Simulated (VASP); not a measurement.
# Gap, carriers and strain in Ta2PdSe6 (C2/m)

Aim: the gap of Ta2PdSe6, the masses at its band edges and their response to strain. The start is a computed cell from the Materials Project.

Program: VASP 6.6.1. Level of theory: LDA; plane waves and PAW (Ta_pv, Pd, Se), in the first sound run; inputs show where later runs differ. Results are calculated unless marked as measured.

### Step 1. The starting structure

The structure is monoclinic, space group C2/m (No. 12). Conventional cell: a = 13.138 Å, b = 3.400 Å, c = 10.751 Å, α = 90.00°, β = 118.28°, γ = 90.00°. Nearest to Ta lie 7 Se at 2.61 to 2.75 Å. Nearest to Pd lie 4 Se at 2.46 Å. Nearest to Se lie 1 Pd at 2.46 Å and 2 Ta at 2.61 Å. Se has 3 Ta at 2.63 to 2.75 Å nearest. Nearest to Se lie 1 Pd at 2.46 Å and 2 Ta at 2.62 Å. Farther neighbours and most contacts between anions are not listed.

### Step 2. Relaxation of the atoms

The cell is kept as given; the atoms are relaxed first, so that no residual force shifts the band edges.

INCAR

```
SYSTEM = Ta2PdSe6
PREC = Accurate
ENCUT = 400
EDIFF = 1E-06
NELM = 100
ISMEAR = 0
SIGMA = 0.02
LREAL = .FALSE.
ALGO = Normal
GGA = CA
NBANDS = 43
LORBIT = 11
LWAVE = .FALSE.
LCHARG = .FALSE.
KPAR = 8
IBRION = 2
NSW = 40
ISIF = 2
EDIFFG = -0.005
```

POSCAR

```
Ta2PdSe6
1.0
    6.5689680000     -1.6998340000      0.0000000000
    6.5689680000      1.6998340000      0.0000000000
   -5.0943160000      0.0000000000      9.4678490000
Ta Pd Se
2 1 6
Direct
    0.6808220000      0.6808220000      0.2918740000
    0.3191780000      0.3191780000      0.7081260000
    0.0000000000      0.0000000000      0.0000000000
    0.2128580000      0.2128580000      0.1295010000
    0.7871420000      0.7871420000      0.8704990000
    0.6629060000      0.6629060000      0.5365250000
    0.0129370000      0.0129370000      0.2363030000
    0.9870630000      0.9870630000      0.7636970000
    0.3370940000      0.3370940000      0.4634750000
```

KPOINTS

```
Automatic mesh
0
Gamma
8 8 4
0 0 0
```

PAW data sets: Ta_pv, Pd and Se (LDA family, release 64).

Launch:

```sh
$ mpirun -np 8 vasp_std
```

The program printed:

```text
[banner, memory and clock lines left out]
running    8 mpi-ranks, on    1 nodes
 distrk:  each k-point on    1 cores,    8 groups
 distr:  one band on    1 cores,    1 groups

 POSCAR found type information on POSCAR TaPdSe
 POSCAR found :  3 types and       9 ions
|                                                                             |
|           W    W    AA    RRRRR   N    N  II  N    N   GGGG   !!!           |
|           W    W   A  A   R    R  NN   N  II  NN   N  G    G  !!!           |
|           W    W  A    A  R    R  N N  N  II  N N  N  G       !!!           |
|           W WW W  AAAAAA  RRRRR   N  N N  II  N  N N  G  GGG   !            |
|           WW  WW  A    A  R   R   N   NN  II  N   NN  G    G                |
|           W    W  A    A  R    R  N    N  II  N    N   GGGG   !!!           |
|                                                                             |
|     For optimal performance we recommend to set                             |
|       NCORE = 2 up to number-of-cores-per-socket                            |
|     NCORE specifies how many cores store one orbital (NPAR=cpu/NCORE).      |
|     This setting can greatly improve the performance of VASP for DFT.       |
|     The default, NCORE=1 might be grossly inefficient on modern             |
|     multi-core architectures or massively parallel machines. Do your        |
|     Unfortunately you need to use the default for GW and RPA                |
|     calculations (for HF NCORE is supported but not extensively tested      |
|     yet).                                                                   |
|                                                                             |

 LDA part: xc-table for (Slater(with rela. corr.)+CA(PZ))
 , standard interpolation
 POSCAR, INCAR and KPOINTS ok, starting setup
 FFT: planning ... GRIDC
 FFT: planning ... GRID_SOFT
 FFT: planning ... GRID
 WAVECAR not read
 entering main loop
       N       E                     dE             d eps       ncg     rms          rms(c)
DAV:   1     0.414832458041E+03    0.41483E+03   -0.27980E+04  7340   0.115E+03
DAV:   2    -0.359080349180E+02   -0.45074E+03   -0.43703E+03  8142   0.281E+02
DAV:   3    -0.657546681368E+02   -0.29847E+02   -0.29273E+02  7980   0.679E+01
DAV:   4    -0.664944363082E+02   -0.73977E+00   -0.73378E+00  8592   0.109E+01
DAV:   5    -0.665128827201E+02   -0.18446E-01   -0.18411E-01  8394   0.163E+00    0.232E+01
DAV:   6    -0.638398110407E+02    0.26731E+01   -0.17464E+01  8504   0.201E+01    0.112E+01
DAV:   7    -0.633387141470E+02    0.50110E+00   -0.50252E+00  8293   0.110E+01    0.624E+00
DAV:   8    -0.631680274431E+02    0.17069E+00   -0.54121E-01  8370   0.413E+00    0.104E+00
DAV:   9    -0.631612002819E+02    0.68272E-02   -0.77328E-02  9098   0.108E+00    0.402E-01
DAV:  10    -0.631601286342E+02    0.10716E-02   -0.96020E-03  8426   0.516E-01    0.190E-01
DAV:  11    -0.631599706521E+02    0.15798E-03   -0.23632E-03  7986   0.364E-01    0.970E-02
DAV:  12    -0.631599104341E+02    0.60218E-04   -0.36090E-04  8199   0.147E-01    0.548E-02
DAV:  13    -0.631599166850E+02   -0.62509E-05   -0.71085E-05  8086   0.383E-02    0.232E-02
DAV:  14    -0.631599131035E+02    0.35815E-05   -0.22054E-05  8679   0.262E-02    0.971E-03
DAV:  15    -0.631599131570E+02   -0.53436E-07   -0.26574E-06  5563   0.934E-03
   1 F= -.63159913E+02 E0= -.63159489E+02  d E =-.631599E+02
 curvature:   0.00 expect dE= 0.000E+00 dE for cont linesearch  0.000E+00
 trial: gam= 0.00000 g(F)=  0.309E-01 g(S)=  0.000E+00 ort = 0.000E+00 (trialstep = 0.100E+01)
 search vector abs. value=  0.309E-01
 bond charge predicted
       N       E                     dE             d eps       ncg     rms          rms(c)
DAV:   1    -0.631670503343E+02   -0.71372E-02   -0.20860E+00  6708   0.708E+00    0.690E-01
DAV:   2    -0.631800982551E+02   -0.13048E-01   -0.15832E-01  6961   0.200E+00    0.301E-01
DAV:   3    -0.631799638560E+02    0.13440E-03   -0.37123E-03  8346   0.484E-01    0.193E-01
DAV:   4    -0.631798905995E+02    0.73256E-04   -0.60439E-04  7728   0.220E-01    0.115E-01
DAV:   5    -0.631798588417E+02    0.31758E-04   -0.22929E-04  7834   0.103E-01    0.148E-02
DAV:   6    -0.631798559225E+02    0.29192E-05   -0.33175E-05  8057   0.265E-02    0.110E-02
DAV:   7    -0.631798550938E+02    0.82869E-06   -0.29388E-06  6362   0.920E-03
   2 F= -.63179855E+02 E0= -.63179461E+02  d E =-.199419E-01
[... from here on, the cycles between the ionic steps are left out ...]
   3 F= -.63181537E+02 E0= -.63181156E+02  d E =-.216242E-01
   4 F= -.63185399E+02 E0= -.63185027E+02  d E =-.386206E-02
   5 F= -.63185975E+02 E0= -.63185613E+02  d E =-.443785E-02
   6 F= -.63187411E+02 E0= -.63187051E+02  d E =-.143628E-02
   7 F= -.63188381E+02 E0= -.63188022E+02  d E =-.240571E-02
   8 F= -.63189187E+02 E0= -.63188822E+02  d E =-.806480E-03
   9 F= -.63189262E+02 E0= -.63188893E+02  d E =-.881131E-03
  10 F= -.63189819E+02 E0= -.63189452E+02  d E =-.557182E-03
  11 F= -.63190000E+02 E0= -.63189638E+02  d E =-.738065E-03
  12 F= -.63190226E+02 E0= -.63189868E+02  d E =-.225515E-03
  13 F= -.63190356E+02 E0= -.63190006E+02  d E =-.355760E-03
  14 F= -.63190395E+02 E0= -.63190044E+02  d E =-.394922E-04
  15 F= -.63190398E+02 E0= -.63190047E+02  d E =-.421675E-04
 curvature:  -1.04 expect dE=-0.246E-04 dE for cont linesearch -0.685E-09
 trial: gam= 0.35217 g(F)=  0.235E-04 g(S)=  0.000E+00 ort = 0.250E-06 (trialstep = 0.165E+01)
 search vector abs. value=  0.355E-04
 bond charge predicted
       N       E                     dE             d eps       ncg     rms          rms(c)
DAV:   1    -0.631903990321E+02   -0.95785E-06   -0.40956E-03  6714   0.252E-01    0.275E-02
DAV:   2    -0.631904191925E+02   -0.20160E-04   -0.23905E-04  7657   0.616E-02    0.107E-02
DAV:   3    -0.631904187855E+02    0.40694E-06   -0.33646E-06  7573   0.888E-03
  16 F= -.63190419E+02 E0= -.63190067E+02  d E =-.207360E-04
 trial-energy change:   -0.000021  1 .order   -0.000021   -0.000039   -0.000002
 step:   1.7504(harm=  1.7504)  dis= 0.00139  next Energy=   -63.190419 (dE=-0.207E-04)
 reached required accuracy - stopping structural energy minimisation
```

Wall time 7.4 min (8 MPI ranks of Intel Xeon 6975P-C (Granite Rapids), shared host); peak memory 5.3 GiB; 59 min of CPU time.

Lines that name or quote the potential files are left out of all logs, and their timing lines are given in words.

OUTCAR, selected parts (step 2):

```text
ion  position               nearest neighbor table
   1  0.681  0.681  0.292-   4 2.61   4 2.61   7 2.62   7 2.62   9 2.63   9 2.63   6 2.75   3 3.36
                             3 3.36
   2  0.319  0.319  0.708-   5 2.61   5 2.61   8 2.62   8 2.62   6 2.63   6 2.63   9 2.75   3 3.36
                             3 3.36
   3  0.000  0.000  0.000-   4 2.46   5 2.46   7 2.46   8 2.46   1 3.36   1 3.36   2 3.36   2 3.36

  LATTYP: Found a base centered monoclinic cell.
 ALAT       =    13.1379360000
 B/A-ratio  =     0.2587672828
 C/A-ratio  =     0.8183463708
 COS(beta)  =    -0.4738289351

 Subroutine GETGRP returns: Found  4 space group operations
 (whereof  4 operations were pure point group operations)

The static configuration has the point symmetry C_2h.

 Found     78 irreducible k-points:

   k-points           NKPTS =     78   k-points in BZ     NKDIM =     78   number of bands    NBANDS=     43

   dimension x,y,z NGX =    48 NGY =   48 NGZ =   70
   dimension x,y,z NGXF=    96 NGYF=   96 NGZF=  140

   ENCUT  =  400.0 eV  29.40 Ry    5.42 a.u.  11.07 11.07 17.53*2*pi/ulx,y,z

   NELECT =      68.0000    total number of electrons

 k-points in reciprocal lattice and weights: Automatic mesh
   0.00000000  0.00000000  0.00000000       0.004
   0.12500000  0.00000000 -0.00000000       0.016
   0.25000000  0.00000000 -0.00000000       0.016
   0.37500000  0.00000000 -0.00000000       0.016
   0.50000000  0.00000000 -0.00000000       0.008
   0.12500000  0.12500000 -0.00000000       0.008
   0.25000000  0.12500000 -0.00000000       0.016
   0.37500000  0.12500000 -0.00000000       0.016
   0.50000000  0.12500000 -0.00000000       0.016
[...]
-0.37500000  0.37500000  0.50000000       0.008
   0.50000000  0.50000000  0.50000000       0.004

 average (electrostatic) potential at core
       1 -39.9840       2 -39.9840       3 -77.3027       4 -60.5458       5 -60.5458
       6 -60.4624       7 -60.6471       8 -60.6471       9 -60.4624

 E-fermi :   3.6764

 k-point     1 :       0.0000    0.0000    0.0000
  band No.  band energies     occupation
    ...
     30       2.3145      2.00000
     31       2.5996      2.00000
     32       3.0132      2.00000
     33       3.6526      1.90809
     34       3.6780      0.91008
     35       4.0905      0.00000
     36       5.0160      0.00000
     37       5.3621      0.00000
     38       5.5197      0.00000
     39       6.0861      0.00000
    ...

 k-point     2 :       0.1250    0.0000   -0.0000
  band No.  band energies     occupation
    ...
     30       2.4118      2.00000
     31       2.6307      2.00000
     32       2.7422      2.00000
     33       3.0744      2.00000
     34       3.5181      2.00000
     35       4.3579      0.00000
     36       5.1544      0.00000
     37       5.2220      0.00000
     38       5.8077      0.00000
     39       6.1037      0.00000
    ...

 k-point     3 :       0.2500    0.0000   -0.0000
  band No.  band energies     occupation
    ...
     30       1.9702      2.00000
     31       2.2880      2.00000
     32       2.4143      2.00000
     33       2.7745      2.00000
     34       3.4959      2.00000
     35       4.6805      0.00000
     36       5.3297      0.00000
     37       5.4231      0.00000
     38       5.6883      0.00000
     39       5.8087      0.00000
    ...

  Total       -2.3079452     -5.3840174     -6.0011708      0.0000000      0.0000000     -0.5658204
  in kB      -17.4884408    -40.7973598    -45.4738366      0.0000000      0.0000000     -4.2875010
  external PRESSURE =     -34.5865457 kB  Pullay stress =       0.0000000 kB

  energy-cutoff  :      400.00
  volume of cell :      211.44
      direct lattice vectors                 reciprocal lattice vectors
     6.568968000 -1.699834000  0.000000000     0.076115457 -0.294146370  0.040955046
     6.568968000  1.699834000  0.000000000     0.076115457  0.294146370  0.040955046
    -5.094316000  0.000000000  9.467849000     0.000000000  0.000000000  0.105620611

 POSITION                                       TOTAL-FORCE (eV/Angst)
 -----------------------------------------------------------------------------------
      7.42439      0.00000      2.74153        -0.000043     -0.000000      0.002735
      0.61923      0.00000      6.72632         0.000043     -0.000000     -0.002735
     13.13794      0.00000      0.00000         0.000000      0.000000      0.000000
      2.10875      0.00000      1.23824         0.000132     -0.000000     -0.000071
      5.93487      0.00000      8.22961        -0.000132     -0.000000      0.000071
      6.02970      0.00000      5.09478         0.000526     -0.000000      0.001143
     -1.04801      0.00000      2.21887        -0.001136     -0.000000     -0.002370
      9.09163      0.00000      7.24898         0.001136     -0.000000      0.002370
      2.01392      0.00000      4.37307        -0.000526     -0.000000     -0.001143
 -----------------------------------------------------------------------------------
    total drift:                                0.000000      0.000000      0.000000

  FREE ENERGIE OF THE ION-ELECTRON SYSTEM (eV)
  ---------------------------------------------------
  free  energy   TOTEN  =       -63.1904187855 eV

  energy  without entropy=      -63.1897161270  energy(sigma->0) =      -63.19006746

 reached required accuracy - stopping structural energy minimisation

 total charge
# of ion       s       p       d       tot
------------------------------------------
    1        0.300   6.171   2.314   8.786
    2        0.300   6.171   2.314   8.786
    3        0.469   0.547   8.523   9.539
    4        1.478   2.335   0.054   3.866
    5        1.478   2.335   0.054   3.866
    6        1.477   2.332   0.048   3.857
    7        1.480   2.315   0.053   3.849
    8        1.480   2.315   0.053   3.849
    9        1.477   2.332   0.048   3.857
--------------------------------------------------
tot          9.940  26.854  13.460  50.254

[... 3 further parts left out ...]
```

CONTCAR:

```
Ta2PdSe6
   1.00000000000000
     6.5689679999999999   -1.6998340000000001    0.0000000000000000
     6.5689679999999999    1.6998340000000001    0.0000000000000000
    -5.0943160000000001    0.0000000000000000    9.4678489999999993
  Ta              Pd              Se
     2     1     6
Direct
     0.6773901196301272    0.6773901196301272    0.2895620283426522
     0.3226098803698725    0.3226098803698725    0.7104379716573473
     1.0000000000000000    1.0000000000000000    0.0000000000000000
     0.2112206589314237    0.2112206589314237    0.1307840231359485
     0.7887793410685762    0.7887793410685762    0.8692159768640514
     0.6676103895731325    0.6676103895731325    0.5381138066038105
     0.0111043825364761    0.0111043825364761    0.2343583460628208
     0.9888956174635239    0.9888956174635239    0.7656416539371791
     0.3323896104268676    0.3323896104268676    0.4618861933961895
```

The run keeps the 4 symmetry operations of its start, so it cannot find a distortion of lower symmetry.

The steps of the relaxation:

```tsv
step	energy less that of the first step (eV)	largest force (eV/Å)
1	0.0000	0.3168
2	-0.0199	0.2102
3	-0.0216	0.1844
4	-0.0255	0.0790
5	-0.0261	0.0893
6	-0.0275	0.0674
7	-0.0285	0.0703
8	-0.0293	0.0410
9	-0.0293	0.0506
10	-0.0299	0.0392
11	-0.0301	0.0293
12	-0.0303	0.0176
13	-0.0304	0.0178
14	-0.0305	0.0125
15	-0.0305	0.0115
16	-0.0305	0.0027
```

The atoms that moved most (Å):

```tsv
atom	dx	dy	dz	length
Se6	0.054	0.000	0.015	0.056
Se9	-0.054	0.000	-0.015	0.056
Ta1	-0.033	0.000	-0.022	0.040
Ta2	0.033	0.000	0.022	0.040
Se5	0.028	0.000	-0.012	0.031
Se4	-0.028	0.000	0.012	0.031
Se7	-0.014	0.000	-0.018	0.023
Se8	0.014	0.000	0.018	0.023
```

The relaxed structure:

```xyz
9
Lattice="6.5690 -1.6998 0.0000 6.5690 1.6998 0.0000 -5.0943 0.0000 9.4678" Properties=species:S:1:pos:R:3 pbc="T T T"
Ta    7.4244    0.0000    2.7415
Ta    0.6192    0.0000    6.7263
Pd    0.0000    0.0000    0.0000
Se    2.1087    0.0000    1.2382
Se    5.9349    0.0000    8.2296
Se    6.0297    0.0000    5.0948
Se   -1.0480    0.0000    2.2189
Se    9.0916    0.0000    7.2490
Se    2.0139    0.0000    4.3731
```

Numbers from this step:

```yaml
scf_cycles: 95
electrons: 68
bands: 43
irreducible_k_points: 78
symmetry_operations: 4
free_energy_toten: -63.1904 eV
energy_at_zero_smearing: -63.1901 eV
fermi_energy: 3.676 eV
pressure: -3.459 GPa
metallic: yes
```

The relaxation ends 3.4 meV an atom lower, with a largest force of 0.0027 eV/Å.

[end of part 1 of 3]

[Lines on the potential files, build, host, timing and source positions are cut from VASP's logs without a mark.]

[Logs are printed without paths, hosts, clocks, repeated set-up lines and the standing remarks that a program may print on its own settings, such as how far it seeks lower states.]

[Hosts, paths, dates, database ids (printed as entryN), source tags and the programs' standing remarks are cut or masked in the printed files.]

[In band tables of VASP the shares of atoms and orbitals are scaled to a sum of 1 inside the atoms' spheres.]

[Gaps and slopes under strain along one axis are those of the sampled path and mesh points; where strain splits equal valleys, another of them can be the edge.]
